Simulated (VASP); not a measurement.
# CuS (Fm-3m) in VASP: further runs, part 2 of 2

VASP 6.6.1. Earlier steps stand in the parts before.

### 4 Single point, r2SCAN

File POSCAR:

```
CuS
1.0
    0.0000000000      2.4399030000      2.4399030000
    2.4399030000      0.0000000000      2.4399030000
    2.4399030000      2.4399030000      0.0000000000
Cu S
1 1
Direct
    0.0000000000      0.0000000000      0.0000000000
    0.5000000000      0.5000000000      0.5100000000
```

File INCAR.step1:

```
SYSTEM = CuS
  PREC = Accurate
  ENCUT = 520
  ISMEAR = -1
  SIGMA = 0.1
  LREAL = .False.
  LASPH = .True.
  NELM = 60
  NBANDS = 16
  GGA = PE
  ALGO = Normal
  EDIFF = 1E-4
  LWAVE = .True.
  LCHARG = .False.
```

File INCAR.step2:

```
SYSTEM = CuS
  PREC = Accurate
  ENCUT = 520
  EDIFF = 1E-6
  ISMEAR = -1
  SIGMA = 0.1
  LREAL = .False.
  LASPH = .True.
  NELM = 60
  ALGO = Normal
  ISIF = 2
  LWAVE = .False.
  LCHARG = .True.
  METAGGA = R2SCAN
  LMIXTAU = .True.
  LELF = .True.
  LVHAR = .True.
  NBANDS = 16
  ISTART = 1
```

File KPOINTS:

```
regular mesh
0
Gamma
  7 7 7
  0 0 0
```

Potentials or basis: VASP PAW PBE potentials, release 64 (Cu, S).

On the command line:

```console
cat potpaw_PBE.64/Cu/POTCAR potpaw_PBE.64/S/POTCAR > POTCAR
cp INCAR.step1 INCAR
mpirun -np 1 vasp_std > vasp.out
cp INCAR.step2 INCAR
mpirun -np 1 vasp_std > vasp.out
```

OUTCAR:

```text
SYSTEM = CuS
   PREC = Accurate
   ENCUT = 520
   EDIFF = 1E-6
   ISMEAR = -1
   LREAL = .False.
   LASPH = .True.
   NELM = 60
   ISIF = 2
   METAGGA = R2SCAN
   ISTART = 1

 ion  position               nearest neighbor table
   1  0.000  0.000  0.000-   2 2.42   2 2.42   2 2.44   2 2.44   2 2.46   2 2.46
   2  0.500  0.500  0.510-   1 2.42   1 2.42   1 2.44   1 2.44   1 2.46   1 2.46

  LATTYP: Found a face centered cubic cell.
 ALAT       =     4.8798060000

  Lattice vectors:

 A1 = (   0.0000000000,   2.4399030000,   2.4399030000)
 A2 = (   2.4399030000,   0.0000000000,   2.4399030000)
 A3 = (   2.4399030000,   2.4399030000,   0.0000000000)

Analysis of symmetry for initial positions (statically):
=====================================================================
 Subroutine PRICEL returns:
 Original cell was already a primitive cell.

 Routine SETGRP: Setting up the symmetry group for a
 face centered cubic supercell.

 Subroutine GETGRP returns: Found  4 space group operations
 (whereof  4 operations were pure point group operations)
 out of a pool of 48 trial point group operations.

The static configuration has the point symmetry C_2v.

Analysis of symmetry for dynamics (positions and initial velocities):
=====================================================================
 Subroutine PRICEL returns:
 Original cell was already a primitive cell.

 Routine SETGRP: Setting up the symmetry group for a
 face centered cubic supercell.

 Subroutine GETGRP returns: Found  4 space group operations
 (whereof  4 operations were pure point group operations)
 out of a pool of 48 trial point group operations.

The dynamic configuration has the point symmetry C_2v.

 Subroutine INISYM returns: Found  4 space group operations
 (whereof  4 operations are pure point group operations),
 and found     1 'primitive' translations

----------------------------------------------------------------------------------------

                                     Primitive cell

  volume of cell :      29.0501

  direct lattice vectors                    reciprocal lattice vectors
     0.000000000  2.439903000  2.439903000    -0.204926179  0.204926179  0.204926179
     2.439903000  0.000000000  2.439903000     0.204926179 -0.204926179  0.204926179
     2.439903000  2.439903000  0.000000000     0.204926179  0.204926179 -0.204926179

  length of vectors
     3.450543913  3.450543913  3.450543913     0.354942555  0.354942555  0.354942555

  position of ions in fractional coordinates (direct lattice)
     0.000000000  0.000000000  0.000000000
     0.500000000  0.500000000  0.510000000

  ion indices of the primitive-cell ions
   primitive index   ion index
                 1           1
                 2           2

----------------------------------------------------------------------------------------

 KPOINTS: regular mesh

Automatic generation of k-mesh.
 Grid dimensions read from file:
 generate k-points for:    7    7    7

 Generating k-lattice:

  Cartesian coordinates                     Fractional coordinates (reciprocal lattice)
    -0.029275168  0.029275168  0.029275168     0.142857143  0.000000000  0.000000000
     0.029275168 -0.029275168  0.029275168     0.000000000  0.142857143  0.000000000
     0.029275168  0.029275168 -0.029275168     0.000000000  0.000000000  0.142857143

  Length of vectors
     0.050706079  0.050706079  0.050706079

  Shift w.r.t. Gamma in fractional coordinates (k-lattice)
     0.000000000  0.000000000  0.000000000

 Subroutine IBZKPT returns following result:
 ===========================================

 Found     64 irreducible k-points:

 Following reciprocal coordinates:
            Coordinates               Weight
  0.000000  0.000000  0.000000      1.000000
  0.142857  0.000000  0.000000      4.000000
  0.000000  0.000000  0.142857      4.000000
  0.285714  0.000000  0.000000      4.000000
  0.000000  0.000000  0.285714      4.000000
  0.428571  0.000000  0.000000      4.000000
[... 16 lines left out ...]
  0.000000 -0.285714  0.142857      8.000000
  0.142857  0.000000 -0.285714      8.000000
 [... further k-points ...]
   k-points           NKPTS =     64   k-points in BZ     NKDIM =     64   number of bands    NBANDS=     16
   number of dos      NEDOS =    301   number of ions     NIONS =      2
   total plane-waves  NPLWV =  21952
   dimension x,y,z NGX =    28 NGY =   28 NGZ =   28
   dimension x,y,z NGXF=    56 NGYF=   56 NGZF=   56
   ions per type =               1   1
   NGX,Y,Z   is equivalent  to a cutoff of  13.49, 13.49, 13.49 a.u.
   NGXF,Y,Z  is equivalent  to a cutoff of  26.98, 26.98, 26.98 a.u.
 SYSTEM =  CuS
   PREC   = accura    normal or accurate (medium, high low for compatibility)
   ISTART =      1    job   : 0-new  1-cont  2-samecut
   ICHARG =      0    charge: 1-file 2-atom 10-const
   ISPIN  =      1    spin polarized calculation?
   LNONCOLLINEAR =      F non collinear calculations
   LSORBIT =      F    spin-orbit coupling
   LASPH  =      T    aspherical Exc in radial PAW
   ENCUT  =  520.0 eV  38.22 Ry    6.18 a.u.   6.42  6.42  6.42*2*pi/ulx,y,z
   NELM   =     60;   NELMIN=  2; NELMDL=  0     # of ELM steps
   EDIFF  = 0.1E-05   stopping-criterion for ELM
   LREAL  =      F    real-space projection
   EDIFFG = 0.1E-04   stopping-criterion for IOM
   NSW    =      0    number of steps for IOM
   IBRION =     -1    ionic relax: 0-MD 1-quasi-New 2-CG
   NFREE  =      0    steps in history (QN), initial steepest desc. (CG)
   ISIF   =      2    stress and relaxation
   ISYM   =      2    0-nonsym 1-usesym 2-fastsym
   POTIM  = 0.5000    time-step for ionic-motion
   TEBEG  =    0.0;   TEEND  =   0.0 temperature during run
   PSTRESS=    0.0 pullay stress
   NELECT =      17.0000    total number of electrons
   NUPDOWN=      -1.0000    fix difference up-down
   EMIN   =  10.00;   EMAX   =-10.00  energy-range for DOS
   EFERMI =   0.00;   METHOD = LEGACY
   ISMEAR =    -1;   SIGMA  =   0.10  broadening in eV -4-tet -1-fermi 0-gaus
   EFERMI_NEDOS =   21; number of points for ismear=-14 and -15
   IALGO  =     38    algorithm
   IMIX   =      4    mixing-type and parameters
     AMIX     =   0.40;   BMIX     =  1.00
     AMIX_MAG =   1.60;   BMIX_MAG =  1.00
  volume/ion in A,a.u.               =      14.53        98.02
  Fermi-wavevector in a.u.,A,eV,Ry     =   1.369331  2.587661 25.511857  1.875069
  Thomas-Fermi vector in A             =   2.495216
   LORBIT       =      0    0 simple, 1 ext, 2 COOP (PROOUT), +10 PAW based schemes
   METAGGA = R2SCAN    functional components
   LHFCALC =     F    Hartree Fock is set to
   AEXX    =    0.0000 exact exchange contribution
   IVDW    =     0    specifies the selected vdW correction
   LEPSILON=     F    determine dielectric tensor
   LRPA    =     F    only Hartree local field effects (RPA)
 non-spin polarized calculation
  energy-cutoff  :      520.00
  volume of cell :       29.05
 maximum number of plane-waves:       801
 NGX is ok and might be reduce to    28
   NGX = 13   NGY = 13   NGZ = 13

 number of electron      16.9999987 magnetization

 Free energy of the ion-electron system (eV)
  ---------------------------------------------------
  ext. energy  EPLUGINS =         0.00000000
  ---------------------------------------------------
  free energy    TOTEN  =       -19.19191026 eV

  energy without entropy =      -19.15269457  energy(sigma->0) =      -19.17230241

 E-fermi :   6.6502     XC(G=0): -12.0572

 val. band max:        6.5653182863   @ k =   0.1429   0.1429  -0.2857
 cond. band min:       6.6595800409   @ k =   0.2857   0.1429   0.0000
 fundamental gap:      0.0942617546
 Fermi energy:         6.6501904362

 k-point     1 :       0.0000    0.0000    0.0000
  band No.  band energies     occupation
      1      -8.7253      2.00000
      2       3.6699      2.00000
      3       3.6718      2.00000
      4       3.6753      2.00000
      5       3.6947      2.00000
      6       3.7027      2.00000
[... 8 lines left out ...]
     15      20.3879      0.00000
     16      20.5609      0.00000
[... 419 lines left out ...]
 k-point    24 :       0.1429    0.0000   -0.2857
  band No.  band energies     occupation
      1      -7.2779      2.00000
      2       0.7033      2.00000
      3       2.3989      2.00000
      4       2.4608      2.00000
      5       3.9466      2.00000
      6       4.0597      2.00000
[... 8 lines left out ...]
     15      22.0020      0.00000
     16      23.0127      0.00000

 [... further k-points ...]
[... 5 lines left out ...]
  --------------------------------------------------------------------------------------
  -------------------------------------------------------------------------------------
  Total       -0.2356583     -0.2356583     -0.2520431     -0.0031449      0.0000000      0.0000000
  in kB      -12.9970742    -12.9970742    -13.9007357     -0.1734504      0.0000000      0.0000000
  external PRESSURE =     -13.2982947 kB  Pullay stress =       0.0000000 kB

 VOLUME and BASIS-vectors are now :
 -----------------------------------------------------------------------------
  energy-cutoff  :      520.00
  volume of cell :       29.05
      direct lattice vectors                 reciprocal lattice vectors
     0.000000000  2.439903000  2.439903000    -0.204926179  0.204926179  0.204926179
     2.439903000  0.000000000  2.439903000     0.204926179 -0.204926179  0.204926179
     2.439903000  2.439903000  0.000000000     0.204926179  0.204926179 -0.204926179

 POSITION                                       TOTAL-FORCE (eV/Angst)
 -----------------------------------------------------------------------------------
      0.00000      0.00000      0.00000         0.091445      0.091445      0.000000
      2.46430      2.46430      2.43990        -0.091445     -0.091445     -0.000000
 -----------------------------------------------------------------------------------
    total drift:                               -0.000228     -0.000228      0.000013

  FREE ENERGIE OF THE ION-ELECTRON SYSTEM (eV)
  ---------------------------------------------------
  free  energy   TOTEN  =       -19.1919102595 eV

  energy  without entropy=      -19.1526945705  energy(sigma->0) =      -19.17230241
```

It took 73 s on 1 thread of Intel Xeon 6975P-C (Granite Rapids), shared host; peak memory 0.17 GiB.

Results:

```yaml
Free_energy: -19.1919 eV
Pressure: -1.3 GPa
Largest_force: 0.129 eV/Å
Band_gap_on_the_k_mesh: none (metal or under the smearing width)
```

Forces on the atoms (eV/Å):
```
Cu   0.091  0.091  0.000
S   -0.091 -0.091  0.000
```

Levels at points of the mesh, in eV from the Fermi level:
```
           k point  band 6  band 7  band 8  band 9  band 10  band 11  band 12  band 13
(0.00, 0.00, 0.00)   -2.95   -0.86   -0.86   -0.86     4.56    10.22    10.22    10.23
```

Caveat: the PAW data sets were made with another functional, which shifts forces and pressure a little; the run has no spin polarisation. With open d or f shells a metallic result of r2SCAN can be an artefact of self-interaction; +U or a hybrid may open a gap.

### 5 Single point, r2SCAN

POSCAR, as its differences from that of step 4:

```diff
@@ -9,2 +9,2 @@
     0.0000000000      0.0000000000      0.0000000000
-    0.5000000000      0.5000000000      0.5100000000
+    0.5000000000      0.5000000000      0.5150000000
```

File INCAR.step1:

```
  PREC = Accurate
  ENCUT = 520
  ISMEAR = -1
  SIGMA = 0.1
  LREAL = False
  LASPH = True
  NELM = 60
  NBANDS = 16
  GGA = PE
  ALGO = Normal
  EDIFF = 1E-4
  LWAVE = True
  LCHARG = False
```

File INCAR.step2:

```
  PREC = Accurate
  ENCUT = 520
  EDIFF = 1E-6
  ISMEAR = -1
  SIGMA = 0.1
  LREAL = False
  LASPH = True
  NELM = 60
  ALGO = Normal
  ISIF = 2
  LWAVE = False
  LCHARG = False
  METAGGA = R2SCAN
  LMIXTAU = True
  NBANDS = 16
  ISTART = 1
```

File KPOINTS:

```
Automatic mesh
0
Gamma
  7 7 7
```

Potentials or basis: VASP PAW PBE potentials, release 64 (Cu, S).

On the command line:

```console
cat potpaw_PBE.64/Cu/POTCAR potpaw_PBE.64/S/POTCAR > POTCAR
cp INCAR.step1 INCAR
mpirun -np 1 vasp_std > vasp.out
cp INCAR.step2 INCAR
mpirun -np 1 vasp_std > vasp.out
```

OUTCAR:

```text
PREC = Accurate
   ENCUT = 520
   EDIFF = 1E-6
   ISMEAR = -1
   LREAL = False
   LASPH = True
   NELM = 60
   ISIF = 2
   METAGGA = R2SCAN
   ISTART = 1

 ion  position               nearest neighbor table
   1  0.000  0.000  0.000-   2 2.40   2 2.40   2 2.44   2 2.44   2 2.48   2 2.48
   2  0.500  0.500  0.515-   1 2.40   1 2.40   1 2.44   1 2.44   1 2.48   1 2.48

  LATTYP: Found a face centered cubic cell.
 ALAT       =     4.8798060000

  Lattice vectors:

 A1 = (   0.0000000000,   2.4399030000,   2.4399030000)
 A2 = (   2.4399030000,   0.0000000000,   2.4399030000)
 A3 = (   2.4399030000,   2.4399030000,   0.0000000000)

Analysis of symmetry for initial positions (statically):
=====================================================================
 Subroutine PRICEL returns:
 Original cell was already a primitive cell.

 Routine SETGRP: Setting up the symmetry group for a
 face centered cubic supercell.

 Subroutine GETGRP returns: Found  4 space group operations
 (whereof  4 operations were pure point group operations)
[... 158 lines left out ...]
  ext. energy  EPLUGINS =         0.00000000
  ---------------------------------------------------
  free energy    TOTEN  =       -19.18911365 eV

  energy without entropy =      -19.14983355  energy(sigma->0) =      -19.16947360

 E-fermi :   6.6500     XC(G=0): -12.0568

 val. band max:        6.5673922642   @ k =   0.1429   0.1429  -0.2857
 cond. band min:       6.6594610202   @ k =   0.2857   0.1429   0.0000
 fundamental gap:      0.0920687560
 Fermi energy:         6.6500444144

 k-point     1 :       0.0000    0.0000    0.0000
  band No.  band energies     occupation
      1      -8.7262      2.00000
      2       3.6608      2.00000
      3       3.6662      2.00000
      4       3.6738      2.00000
      5       3.6813      2.00000
      6       3.7002      2.00000
[... 433 lines left out ...]
      3       2.3975      2.00000
      4       2.4580      2.00000
      5       3.9450      2.00000
      6       4.0576      2.00000
[... 8 lines left out ...]
     15      22.0021      0.00000
     16      23.0128      0.00000

 [... further k-points ...]
[... 5 lines left out ...]
  --------------------------------------------------------------------------------------
  -------------------------------------------------------------------------------------
  Total       -0.2157148     -0.2157148     -0.2526704     -0.0070874      0.0000000      0.0000000
  in kB      -11.8971458    -11.8971458    -13.9353319     -0.3908873      0.0000000      0.0000000
  external PRESSURE =     -12.5765412 kB  Pullay stress =       0.0000000 kB

 VOLUME and BASIS-vectors are now :
 -----------------------------------------------------------------------------
  energy-cutoff  :      520.00
  volume of cell :       29.05
      direct lattice vectors                 reciprocal lattice vectors
     0.000000000  2.439903000  2.439903000    -0.204926179  0.204926179  0.204926179
     2.439903000  0.000000000  2.439903000     0.204926179 -0.204926179  0.204926179
     2.439903000  2.439903000  0.000000000     0.204926179  0.204926179 -0.204926179

 POSITION                                       TOTAL-FORCE (eV/Angst)
 -----------------------------------------------------------------------------------
      0.00000      0.00000      0.00000         0.137157      0.137157      0.000000
      2.47650      2.47650      2.43990        -0.137157     -0.137157      0.000000
 -----------------------------------------------------------------------------------
    total drift:                               -0.000332     -0.000332      0.000019

  FREE ENERGIE OF THE ION-ELECTRON SYSTEM (eV)
  ---------------------------------------------------
  free  energy   TOTEN  =       -19.1891136453 eV

  energy  without entropy=      -19.1498335519  energy(sigma->0) =      -19.16947360
```

OSZICAR.step1:

```text
N       E                     dE             d eps       ncg     rms          rms(c)
DAV:   1     0.852774165392E+02    0.85277E+02   -0.76808E+03  2168   0.137E+03
DAV:   2    -0.409215205047E+01   -0.89370E+02   -0.80134E+02  2304   0.246E+02
DAV:   3    -0.947239441232E+01   -0.53802E+01   -0.52131E+01  2592   0.617E+01
DAV:   4    -0.957560274069E+01   -0.10321E+00   -0.10311E+00  2440   0.791E+00
DAV:   5    -0.957855285981E+01   -0.29501E-02   -0.29499E-02  2808   0.150E+00    0.121E+01
DAV:   6    -0.963258772722E+01   -0.54035E-01   -0.16279E+01  2264   0.117E+02    0.953E+00
DAV:   7    -0.800114173742E+01    0.16314E+01   -0.44991E+00  2544   0.736E+01    0.285E+00
DAV:   8    -0.801372326899E+01   -0.12582E-01   -0.23902E-01  2840   0.846E+00    0.162E+00
DAV:   9    -0.800335981418E+01    0.10363E-01   -0.33783E-02  3080   0.582E+00    0.288E-01
DAV:  10    -0.800349634723E+01   -0.13653E-03   -0.16045E-03  3112   0.931E-01    0.234E-01
DAV:  11    -0.800338998583E+01    0.10636E-03   -0.52565E-04  2640   0.718E-01    0.130E-02
DAV:  12    -0.800339416905E+01   -0.41832E-05   -0.44040E-05  1160   0.534E-02
   1 F= -.80033942E+01 E0= -.79828761E+01  d E =-.410361E-01
```

Wall time 73 s (1 thread of Intel Xeon 6975P-C (Granite Rapids), shared host); peak memory 0.17 GiB.

Results:

* Free energy: -19.1891 eV
* Pressure: -1.3 GPa
* Largest force: 0.194 eV/Å
* Band gap on the k mesh: none (metal or under the smearing width)

Forces on the atoms (eV/Å):
```
Cu   0.137  0.137  0.000
S   -0.137 -0.137  0.000
```

Stress tensor (GPa, compression positive):
```
-1.19 -0.04  0.00
-0.04 -1.19  0.00
 0.00  0.00 -1.39
```

Caveat: the PAW data sets were made with another functional, which shifts forces and pressure a little; the run has no spin polarisation. With open d or f shells a metallic result of r2SCAN can be an artefact of self-interaction; +U or a hybrid may open a gap.
